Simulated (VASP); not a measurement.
Space group Fm-3m (No. 225); a = 4.933 Å, b = 4.933 Å, c = 4.933 Å, α = 90.00°, β = 90.00°, γ = 90.00°

| atom | site | symmetry | x | y | z |
|---|---|---|---|---|---|
| Eu | 4a | m-3m | 0.0000 | 0.0000 | 0.0000 |
| O | 4b | m-3m | 0.5000 | 0.5000 | 0.5000 |
(The calculation used a cell of 2 atoms; values per cell refer to that cell.)

These are PBE GGA with D3 dispersion (zero damping), VASP's PBE PAW potentials (set 64) (plane waves; VASP 6.6.1) values and carry that method's errors. Run with 520 eV cut-off, 9×9×9 Γ-centred mesh, Gaussian smearing of 0.050 eV, potentials Eu_2 O.

The 4f electrons are frozen in the core of the lanthanide potential, so 4f levels, which can set the real gap, and their magnetism are missing.

**Question.** Give the energy at these volumes per atom, relative to the lowest: 14.09, 14.54, 14.99, 15.44, 15.89 Å³.

**Answer.** 23.5, 5.8, 0.0, 4.4, 17.2 meV/atom. A third-order Birch-Murnaghan fit gives B0 = 119 GPa and B0′ = 4.7.

Measured: a 5.127 Å at 10 K (computed value off by -3.8 %), as given by Steeneken et al., (2012), arXiv:1203.6771. The calculation is for a static lattice, while the measured a holds thermal and zero-point effects, which are part of the difference.

The compound is EuO in the rock salt structure. It was relaxed first, which changed the volume by -12 %.
